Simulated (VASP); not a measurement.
# SrMg: single point with PBEsol

Crystal: SrMg.

```
CELL_PARAMETERS angstrom
4.12874 0.00000 0.00000
0.00000 4.12874 0.00000
0.00000 0.00000 4.12874
ATOMIC_POSITIONS crystal
Sr 0.50000 0.50000 0.50000
Mg 0.00000 0.00000 0.00000
```


```json
{"Program": "VASP 6.6.1", "Task": "single point", "Functional": "PBEsol", "Potentials or basis": "VASP PAW PBE potentials, release 64 (Sr_sv, Mg)", "Cutoff": "520 eV", "k mesh": "10 × 10 × 10", "Occupations": "gaussian, width 0.1 eV", "Spin": "no spin polarisation"}
```

```json
{
  "Pressure": "0.1 GPa",
  "Band gap on the k mesh": "none (metal or under the smearing width)"
}
```

Levels at points of the mesh, in eV from the Fermi level:
| k point | band 3 | band 4 | band 5 | band 6 | band 7 | band 8 | band 9 | band 10 |
| --- | --- | --- | --- | --- | --- | --- | --- | --- |
| (0.00, 0.00, 0.00) | -17.78 | -17.78 | -4.86 | 0.82 | 0.82 | 3.82 | 3.82 | 3.82 |
| (0.50, 0.00, 0.00) | -17.76 | -17.76 | -2.65 | -2.29 | 1.70 | 2.25 | 2.25 | 4.99 |
| (0.50, 0.50, 0.00) | -17.92 | -17.75 | -2.16 | 0.00 | 0.00 | 0.33 | 3.11 | 3.11 |
| (0.50, 0.50, 0.50) | -17.90 | -17.90 | -0.56 | -0.56 | -0.56 | 0.70 | 3.21 | 3.21 |

Run time: 26 s on 1 thread of AMD EPYC 9R45 (Zen 5), with other jobs on the host, peak memory 0.18 GiB.

Caveat: the PAW data sets were made with another functional, which shifts forces and pressure a little.
